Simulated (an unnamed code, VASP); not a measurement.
# TaSe2: VASP beside the unnamed code, part 2 of 3

Aim: how closely do two programs agree when they are given the same cell, functional and k mesh? The structure shown is the end of the VASP relaxation below.

VASP 6.6.1 and the unnamed code.

So far: Starting point; VASP: relaxation, LDA.

### Step 3. The unnamed code: single point, LDA

Level of this step: the unnamed code beside VASP: Kohn-Sham DFT, plane waves, LDA (unnamed code).

The unnamed code runs on its default PAW (the set named soft_2) files.

The same cell, functional (in two slightly different forms), mesh and smearing now go to the unnamed code, which takes its cutoff from its data sets.

input.yaml

```yaml
crystal:
  lattice:
    - [3.44035394, 0.0, 0.0]
    - [1.73947648, 2.96820768, 0.0]
    - [0.0, 0.0, 18.32838834]
  atoms:
    - { symbol: Se, position: [0.83354191, 0.83354191, 0.58996086], spin: 0.6 }
    - { symbol: Se, position: [0.83354191, 0.83354191, 0.41003914], spin: 0.6 }
    - { symbol: Ta, position: [0.50091617, 0.50091617, 0.5], spin: 0.6 }
hamiltonian:
  xc: lda
  pseudopotentials: { kind: paw }
magnetization:
  spin_polarized: true
kpoints:
  mp_grid: { grid: [8, 8, 1] }
scf:
  occupations: { method: gaussian, width: 0.05 }
  n_extra_bands: 6
efield:
  axis: 3
  dipole_correction: true
  ramp_width: 0.04
output:
  forces: true
  eigenvalues: true
```

Started as:

```bash
> dft run input.yaml --threads 2 --pin off --max-ram 4608MiB --backend cpu --events-out ev --progress --plain --runs-dir out
```

Numbers of over 12 decimals in the logs are rounded to 6 here.

The program printed:

```text
scf.n_extra_bands = 6 over 23 filled bands (N_el = 45.0): the run solves 29 bands
Engine: dft, aarch64-unknown-linux-gnu
Pseudopotentials: kind: paw
Pseudopotential: Se, paw, valence charge 16, recommended cutoff 420 eV (normal), Se.paw
Pseudopotential: Ta, paw, valence charge 13, recommended cutoff 420 eV (normal), Ta.paw
Functional definition: SPW92
  exchange = slater_x
  correlation = pw_c
Crystal: 3 atoms, lattice volume = 187.164 Å³
Basis set: ecut = 420 eV, 3637 PW (Γ)
Bands: 29, of which v1, the nominal top of the filled ones, is band 23 counted from 1 (22 counted from 0)
Symmetry: 2 space group operations
k-points: 21 of 64 (time reversal used)
Non-local potential: Se, projectors of the file, l = 0: 2, l = 1: 2, l = 2: 3, l = 3: 1
Non-local potential: Ta, projectors of the file, l = 0: 3, l = 1: 2, l = 2: 2, l = 3: 1
PAW form: soft (Blöchl's): semilocal exchange-correlation on the pseudo side does not see the compensation charge
PAW frozen core: Se, regenerated for the run's functional, and the local potential with it (the file was generated under x = pbe(κ = 0.804, μ = 0.219515), c = pbe(β = 0.066725))
PAW frozen core: Ta, regenerated for the run's functional, and the local potential with it (the file was generated under x = pbe(κ = 0.804, μ = 0.219515), c = pbe(β = 0.066725))
PAW one-centre angular grid: Se, 590 points (default); XC on 64 Gauss nodes
PAW one-centre angular grid: Ta, 590 points (default); XC on 64 Gauss nodes
Initial density: superposition of atomic densities (neutral atoms: chi_scale 0, normalization atom)
Starting moments: Σ|m| = 1.8 μB on 3 of 3 sites
Initial wavefunctions: pseudopotential atomic-orbital guess
Functional: x = slater, c = lda
iter 1 solved again at ethr=2.85e-3 eV; its pass at ethr=3.10e-3 eV (dr2=1.28e0 eV) is discarded
SCF iter   1: F=—  HF=-20450.483166 eV  |F-HF|=—  |Δ(HF+E_count)|=         —  Δρ=1.41e-2 (↑1.16e-2 ↓1.41e-2)  dr2=1.31e0  dr2_m=1.34e-1  M=0.283 μB ∫|m|=0.291 μB  β_m=0.36  ethr=2.85e-3  p=0.000 e·Å  D=4.86e-14 V/Å  ΔV_dip=-0.00 eV  dr2_dipole=1.07e-11  V_vac-E_F(+/−)=6.30/6.30 eV  ⟨swp⟩=1.0  Hψ=7485  notcnv=0
Mixer restart at iter 1: flushing history
efield: sawtooth ramp at fractional position 0.9800 (placed from the atoms, in the widest stretch of the axis that holds none; the zero of the levels goes with the place), width 0.0400; the density the first Hamiltonian is built on has a dipole p = 0.000 e·Å; the dipole correction subtracts the counter field D = 4.86e-14 V/Å, which shifts the + side's vacuum level by -0.00 eV against the − side's; the planar-averaged density in the ramp window peaks in size at 2.0e-5 e/Å³
preconditioner: auto → LDOS  [metal: Δε(μ)=0.019 eV  Ē_g=9.552 eV  σ=0.050 eV  W_gap=0.21  n_scr=30 (ndim 8)  ℏωp=11.2 eV  f_vac=0.628  D(μ)=2.72/eV (n_scr^D=8)]
spin=Collinear: LDOS preconditioning applied to the charge; magnetization (m = ρ↑ − ρ↓) channel mixes plain (no charge-response kernel on spin).
SCF iter   2: F=—  HF=-20450.878267 eV  |F-HF|=—  |Δ(HF+E_count)|=   3.95e-1  Δρ=8.93e-3 (↑7.96e-3 ↓8.93e-3)  dr2=3.30e-1  dr2_m=6.28e-2  M=0.216 μB ∫|m|=0.222 μB  β_m=0.37  ethr=2.85e-3  p=0.000 e·Å  D=4.35e-6 V/Å  ΔV_dip=-0.00 eV  dr2_dipole=2.84e-10  V_vac-E_F(+/−)=5.80/5.80 eV  ⟨swp⟩=2.5  Hψ=1717  notcnv=0  κ⁻¹=1.0e0(r=1)
preconditioner: auto → Resta (q_TF=auto, 2.151 Å⁻¹)  ε∞=2.4  [insulator: Δε(μ)=0.063 eV  Ē_g=9.414 eV  σ=0.050 eV  W_gap=0.58  n_scr=30 (ndim 8)  ℏωp=11.2 eV  f_vac=0.632  D(μ)=1.96/eV (n_scr^D=8)  ε∞_Penn≈2.4  vacuum switching on, ρ_ref=6.4e-3 e/Å³]
spin=Collinear: Resta preconditioning applied to the charge; magnetization (m = ρ↑ − ρ↓) channel mixes plain (no charge-response kernel on spin).
density mixer auto → broyden: gapped, with many states about μ (density of states about μ 0.96 of a free-electron gas's, 30 screened modes)
SCF iter   3: F=—  HF=-20451.335139 eV  |F-HF|=—  |Δ(HF+E_count)|=   4.57e-1  Δρ=3.75e-3 (↑3.75e-3 ↓3.52e-3)  dr2=3.69e-2  dr2_m=9.85e-3  M=0.136 μB ∫|m|=0.139 μB  β_m=0.30  ethr=7.33e-4  p=0.000 e·Å  D=2.49e-6 V/Å  ΔV_dip=-0.00 eV  dr2_dipole=4.16e-12  V_vac-E_F(+/−)=5.46/5.46 eV  ⟨swp⟩=3.7  Hψ=2006  notcnv=0  defer=8  κ⁻¹=8.5e-3(r=2)
SCF iter   4: F=—  HF=-20451.459379 eV  |F-HF|=—  |Δ(HF+E_count)|=   1.24e-1  Δρ=8.14e-4 (↑8.14e-4 ↓5.50e-4)  dr2=1.49e-3  dr2_m=3.43e-4  M=0.046 μB ∫|m|=0.048 μB  β_m=0.71  ethr=8.20e-5  p=0.000 e·Å  D=7.62e-7 V/Å  ΔV_dip=-0.00 eV  dr2_dipole=2.98e-10  V_vac-E_F(+/−)=5.68/5.68 eV  ⟨swp⟩=4.0  Hψ=2956  notcnv=0  defer=38  κ⁻¹=2.2e-4(r=3)
SCF iter   5: F=—  HF=-20451.459712 eV  |F-HF|=—  |Δ(HF+E_count)|=   3.33e-4  Δρ=3.96e-4 (↑3.96e-4 ↓3.62e-4)  dr2=2.47e-4  dr2_m=1.41e-4  M=0.003 μB ∫|m|=0.006 μB  β_m=0.30  ethr=3.32e-6  p=-0.000 e·Å  D=-4.70e-6 V/Å  ΔV_dip=0.00 eV  dr2_dipole=3.79e-10  V_vac-E_F(+/−)=5.69/5.69 eV  ⟨swp⟩=3.0  Hψ=2316  notcnv=0  defer=40  κ⁻¹=9.1e-5(r=4)
[...]
SCF iter  10: F=—  HF=-20451.459259 eV  |F-HF|=—  |Δ(HF+E_count)|=   7.44e-6  Δρ=2.86e-5 (↑2.86e-5 ↓2.72e-5)  dr2=2.69e-7  dr2_m=1.22e-6  M=-0.020 μB ∫|m|=0.020 μB  β_m=1.00  ethr=1.29e-9  p=0.000 e·Å  D=3.48e-7 V/Å  ΔV_dip=-0.00 eV  dr2_dipole=9.57e-12  V_vac-E_F(+/−)=5.67/5.67 eV  ⟨swp⟩=3.0  Hψ=2333  notcnv=0  defer=45  κ⁻¹=6.4e-8(r=8)
SCF iter  11: F=—  HF=-20451.459268 eV  |F-HF|=—  |Δ(HF+E_count)|=   9.27e-6  Δρ=9.70e-6 (↑8.91e-6 ↓9.70e-6)  dr2=1.57e-7  dr2_m=8.63e-8  M=-0.000 μB ∫|m|=0.001 μB  β_m=1.00  ethr=5.97e-10  p=-0.000 e·Å  D=-3.96e-7 V/Å  ΔV_dip=0.00 eV  dr2_dipole=3.98e-12  V_vac-E_F(+/−)=5.67/5.67 eV  ⟨swp⟩=3.8  Hψ=2753  notcnv=0  defer=45  κ⁻¹=3.5e-7(r=8)
SCF iter  12: F=—  HF=-20451.459265 eV  |F-HF|=—  |Δ(HF+E_count)|=   2.91e-6  Δρ=8.54e-6 (↑8.54e-6 ↓8.34e-6)  dr2=4.37e-8  dr2_m=1.08e-7  M=0.011 μB ∫|m|=0.011 μB  β_m=1.00  ethr=3.48e-10  p=0.000 e·Å  D=1.41e-7 V/Å  ΔV_dip=-0.00 eV  dr2_dipole=9.37e-13  V_vac-E_F(+/−)=5.67/5.67 eV  ⟨swp⟩=3.7  Hψ=2627  notcnv=0  defer=45  κ⁻¹=1.2e-5(r=8)
SCF iter  13: F=—  HF=-20451.459266 eV  |F-HF|=—  |Δ(HF+E_count)|=   8.84e-7  Δρ=2.25e-6 (↑1.97e-6 ↓2.25e-6)  dr2=6.14e-9  dr2_m=6.13e-9  M=0.005 μB ∫|m|=0.005 μB  β_m=1.00  ethr=9.70e-11  p=-0.000 e·Å  D=-2.53e-7 V/Å  ΔV_dip=0.00 eV  dr2_dipole=2.27e-12  V_vac-E_F(+/−)=5.67/5.67 eV  ⟨swp⟩=3.4  Hψ=2639  notcnv=0  defer=45  κ⁻¹=1.9e-5(r=8)
SCF iter  14: F=—  HF=-20451.459266 eV  |F-HF|=—  |Δ(HF+E_count)|=   1.13e-7  Δρ=2.05e-6 (↑1.83e-6 ↓2.05e-6)  dr2=2.42e-9  dr2_m=6.03e-9  M=0.003 μB ∫|m|=0.003 μB  β_m=1.00  ethr=1.36e-11  p=0.000 e·Å  D=8.53e-8 V/Å  ΔV_dip=-0.00 eV  dr2_dipole=2.99e-13  V_vac-E_F(+/−)=5.67/5.67 eV  ⟨swp⟩=3.0  Hψ=2473  notcnv=0  defer=45  κ⁻¹=5.6e-6(r=8)
SCF iter  15: F=—  HF=-20451.459266 eV  |F-HF|=—  |Δ(HF+E_count)|=   1.41e-7  Δρ=8.52e-7 (↑7.36e-7 ↓8.52e-7)  dr2=9.73e-10  dr2_m=9.28e-10  M=0.001 μB ∫|m|=0.001 μB  β_m=1.00  ethr=5.38e-12  p=-0.000 e·Å  D=-9.72e-8 V/Å  ΔV_dip=0.00 eV  dr2_dipole=3.38e-13  V_vac-E_F(+/−)=5.67/5.67 eV  ⟨swp⟩=4.0  Hψ=2873  notcnv=0  defer=45  κ⁻¹=5.2e-6(r=8)
SCF iter  16: F=—  HF=-20451.459266 eV  |F-HF|=—  |Δ(HF+E_count)|=   1.13e-8  Δρ=2.26e-7 (↑1.80e-7 ↓2.26e-7)  dr2=2.87e-10  dr2_m=1.27e-11  M=-0.000 μB ∫|m|=0.000 μB  β_m=1.00  ethr=2.16e-12  p=0.000 e·Å  D=6.07e-8 V/Å  ΔV_dip=-0.00 eV  dr2_dipole=1.47e-13  V_vac-E_F(+/−)=5.67/5.67 eV  ⟨swp⟩=3.8  Hψ=2678  notcnv=0  defer=45  κ⁻¹=5.5e-5(r=8)
SCF iter  17: F=-20451.459266 eV  HF=-20451.459266 eV  |F-HF|=3.17e-10  |Δ(HF+E_count)|=  7.75e-10  Δρ=1.80e-7 (↑1.64e-7 ↓1.80e-7)  dr2=4.32e-10  dr2_m=6.56e-12  M=0.000 μB ∫|m|=0.000 μB  ethr=1.00e-12  p=0.000 e·Å  D=3.32e-10 V/Å  ΔV_dip=-0.00 eV  dr2_dipole=2.72e-16  V_vac-E_F(+/−)=5.67/5.67 eV  ⟨swp⟩=6.9  Hψ=4482  notcnv=0
SCF 1 converged in 17 iterations: F = -20451.459266 eV  dr2 = 4.32e-10
  greatest PAW one-centre occupation: 1.000 electrons in one spin orbital (limit 2), on the Ta atom at site 2 (counted from 0), in its partial waves of l = 0
WARN: the starting moments were not kept: the SCF closed with an absolute magnetisation of 5.3e-5 μB, where they sum to 1.8 μB in size (3 sites). That is at most 0.1 of that sum. Measured as dr2_m measures the in/out step, that magnetisation stands 2.9e-10 eV from none, at or under the dr2_threshold of 1.0e-7 eV: it is no larger than a step whose dr2_m would equal this threshold. The system may hold no moment; this S [...]
this state was not tested for a lower state beside it, because the mixer in use, unlike msr1, does not test its closes by its own steps (another_mixer; see scf.mixing.algorithm and scf.lower_state_search)
SCF converged after 17 iterations
Magnetization: 0.0001 μB (22.5000 up, 22.5000 down)
Absolute magnetization: 0.0001 μB (∫|ρ↑−ρ↓|, with the PAW one-centre terms)
Spin contamination: 0.0000 ħ² per cell (⟨S²⟩ above its minimum at these occupations)
Per-site moments (μB) at R_I (Å): [(4.168346687501242e-6, 1.063172), (4.1701099348595495e-6, 1.063172), (2.0797079390699365e-5, 1.063172)]
Free energy (F): -20451.459266 eV
Harris-Foulkes:  -20451.459266 eV  (|F-HF|=3.17e-10)
Internal energy: -20451.454022 eV  (E = F + TS)
E sigma→0 (E₀):  -20451.456644 eV
Entropy (-TS):   -0.005244 eV (-1.748 meV/atom)
Fermi energy:    0.124133 eV
Dipole field:    D = -0.000000 V/Å  (p = -0.000000 e·Å, saw-weighted, corrected)
Work function:   Φ+ = 5.6701 eV   Φ− = 5.6701 eV
Levels:          The Fermi level and band energies are counted from a zero that moves with the ramp; work functions are not
--- Per-component energies (eV) ---
  E_band       = -1367.985558
  E_kinetic    = 606.384987
  E_local      = -33789.961840  (includes V_loc(G=0)·N_el)
  E_nonlocal   = -1158.392183
  E_hartree    = 16533.525258
  E_xc         = -424.926820
  E_vxc        = -402.228114  (∫ρ·V_xc dr)
  E_paw        = -11802.633788  (= ΣΔE_a)
  E_vpaw       = 309.161252  (= ΣTr[D̂ρ^β])
  E_aug_tail   = -0.001037  (compensation charges beyond the density's cutoff)
  E_efield     = 0.000000  (sawtooth field / dipole correction)
  E_vefield    = 0.000000  (∫n·V_field dr)
  E_ewald      = 9579.857774
  E_core_change = 4.693627  (= ΣΔE_core)
  E_smearing   = -0.005244  (= −TS)
  E_closure    = -0.000000  (closes the sum)
  Σ components = -20451.459266   (vs F -20451.459266, Δ=0.00e0)
--- Forces (eV/Å), atoms counted from 1 ---
  atom   1  Se     0.00329290     0.00188693    -0.03272528
  atom   2  Se     0.00329290     0.00188693     0.03272532
  atom   3  Ta    -0.00655486    -0.00375614     0.00000000
  max |Σ_I F_I| component: 3.09e-5 eV/Å
--- Band table (eV; the first three rows and the last of 42) ---
  k-point 0 ↑: bands = [... 19 lower, -1.3971, -0.7838, -0.7208, 0.8524, 3.4112, 3.4339, 3.5377, 3.6190, ... 2 higher]
  k-point 1 ↑: bands = [... 19 lower, -1.7152, -1.1164, -0.7080, 0.6844, 3.0444, 3.1672, 3.3597, 3.8314, ... 2 higher]
  k-point 2 ↑: bands = [... 19 lower, -1.7632, -1.2859, -1.0207, 0.0486, 2.8905, 3.0854, 3.4493, 4.5684, ... 2 higher]
  k-point 20 ↓: bands = [... 19 lower, -2.3636, -1.3545, -0.7007, -0.2311, 3.2912, 3.6230, 4.3099, 4.8156, ... 2 higher]
```

Elapsed: 18 s, on 2 threads of Arm Neoverse V1, shared host; peak memory 0.48 GiB; 34 s of CPU time.

### Step 4. Side by side

Known differences besides the potentials themselves: the two LDA forms differ slightly; the data sets hold 45 valence electrons in the unnamed code (default PAW (the set named soft_2) files) and 17 in VASP; the cutoff is 420 eV in the unnamed code and 300 eV in VASP (PREC = Normal); VASP's log shows a relativistic correction to its local exchange, the unnamed code's none. Total energies have different zeros and are not compared.

At this near-relaxed geometry the largest component of a force difference is 35 meV/Å.

### Step 5. What the set-up changes

Further runs change the set-up of one program: the unnamed code's method, potentials or start, or VASP's data sets, cutoff or form of LDA. The table gives the unnamed code less VASP for each quantity, since a change that brings one quantity closer may part another.

```
                                        run  r.m.s. force difference (meV/Å)
                                   as above                               17
                       cores kept as stored                               13
   unnamed's larger PAW set (cutoff 640 eV)                               13
norm-conserving potentials (cutoff 1170 eV)                               46
```

Wall times of the further runs, in the table's order: the unnamed code 21 s, the unnamed code 40 s and the unnamed code 88 s, on 2 threads of Arm Neoverse V1, shared host.

### Step 6. The unnamed code: band structure, LDA

A single point gives forces, pressure and levels at one fixed geometry, so differences don't come from the geometry; what else differs is listed under the comparison.

input.yaml

```yaml
crystal:
  lattice:
    - [3.440353943, 0.0, 0.0]
    - [1.739476475, 2.968207682, 0.0]
    - [0.0, 0.0, 18.32838834]
  atoms:
    - { symbol: Se, position: [0.8335419147, 0.8335419147, 0.58996086], spin: 0.6 }
    - { symbol: Se, position: [0.8335419147, 0.8335419147, 0.41003914], spin: 0.6 }
    - { symbol: Ta, position: [0.5009161706, 0.5009161706, 0.5], spin: 0.6 }
hamiltonian:
  xc: lda
  pseudopotentials: { kind: paw }
magnetization:
  spin_polarized: true
kpoints:
  mp_grid: { grid: [8, 8, 1] }
  band_path:
    path:
      - [0.0, 0.0, 0.0]
      - [0.02555, -0.02555, 0.0]
      - [0.07664, -0.07664, 0.0]
      - [0.12773, -0.12773, 0.0]
      - [0.17882, -0.17882, 0.0]
      - [0.22991, -0.22991, 0.0]
      - [0.281, -0.281, 0.0]
      - [0.33209, -0.33209, 0.0]
      - [0.35792, -0.281, 0.0]
      - [0.40959, -0.17882, 0.0]
      - [0.43542, -0.12773, 0.0]
      - [0.48708, -0.02555, 0.0]
      - [0.53875, 0.07664, 0.0]
      - [0.59041, 0.17882, 0.0]
      - [0.64208, 0.281, 0.0]
      - [0.66791, 0.33209, 0.0]
      - [0.64208, 0.35792, 0.0]
      - [0.61624, 0.38376, 0.0]
      - [0.59041, 0.40959, 0.0]
      - [0.56458, 0.43542, 0.0]
      - [0.55166, 0.44834, 0.0]
      - [0.52583, 0.47417, 0.0]
      - [0.5, 0.5, 0.0]
      - [0.46154, 0.46154, 0.0]
      - [0.38462, 0.38462, 0.0]
      - [0.30769, 0.30769, 0.0]
      - [0.23077, 0.23077, 0.0]
      - [0.15385, 0.15385, 0.0]
      - [0.07692, 0.07692, 0.0]
      - [0.0, 0.0, 0.0]
    npoints: 1
scf:
  occupations: { method: gaussian, width: 0.05 }
  n_extra_bands: 9
efield:
  axis: 3
  dipole_correction: true
  ramp_width: 0.04
output:
  forces: true
  eigenvalues: true
```

The program printed:

```text
[...]
Crystal: 3 atoms, lattice volume = 187.164 Å³
Basis set: ecut = 420 eV, 3637 PW (Γ)
Bands: 32, of which v1, the nominal top of the filled ones, is band 23 counted from 1 (22 counted from 0)
Symmetry: 2 space group operations
k-points: 21 of 64 (time reversal used)
[...]
k-point 1 ↑: bands = [... 19 lower, -1.7151, -1.1164, -0.7080, 0.6844, 3.0445, 3.1672, 3.3598, 3.8314, ... 5 higher]
  k-point 2 ↑: bands = [... 19 lower, -1.7632, -1.2859, -1.0206, 0.0487, 2.8905, 3.0854, 3.4493, 4.5684, ... 5 higher]
  k-point 20 ↓: bands = [... 19 lower, -2.3636, -1.3545, -0.7007, -0.2312, 3.2911, 3.6229, 4.3099, 4.8156, ... 5 higher]
[key lines of the parts left out:]
SCF converged after 21 iterations
Magnetization: -0.0001 μB (22.4999 up, 22.5001 down)
Free energy (F): -20451.459266 eV
Fermi energy:    0.124136 eV
Dipole field:    D = -0.000000 V/Å  (p = -0.000000 e·Å, saw-weighted, corrected)
Work function:   Φ+ = 5.6701 eV   Φ− = 5.6701 eV
```

It took 32 s on 2 threads; peak memory 0.51 GiB; 62 s of CPU time.

(Continued in part 3 of 3.)

[Lines on the potential files, build, host, timing and source positions are cut from VASP's logs without a mark.]

[Logs are printed without paths, hosts, clocks, repeated set-up lines and the standing remarks that a program may print on its own settings, such as how far it seeks lower states.]

[Hosts, paths, dates, database ids (printed as entryN), source tags and the programs' standing remarks are cut or masked in the printed files.]
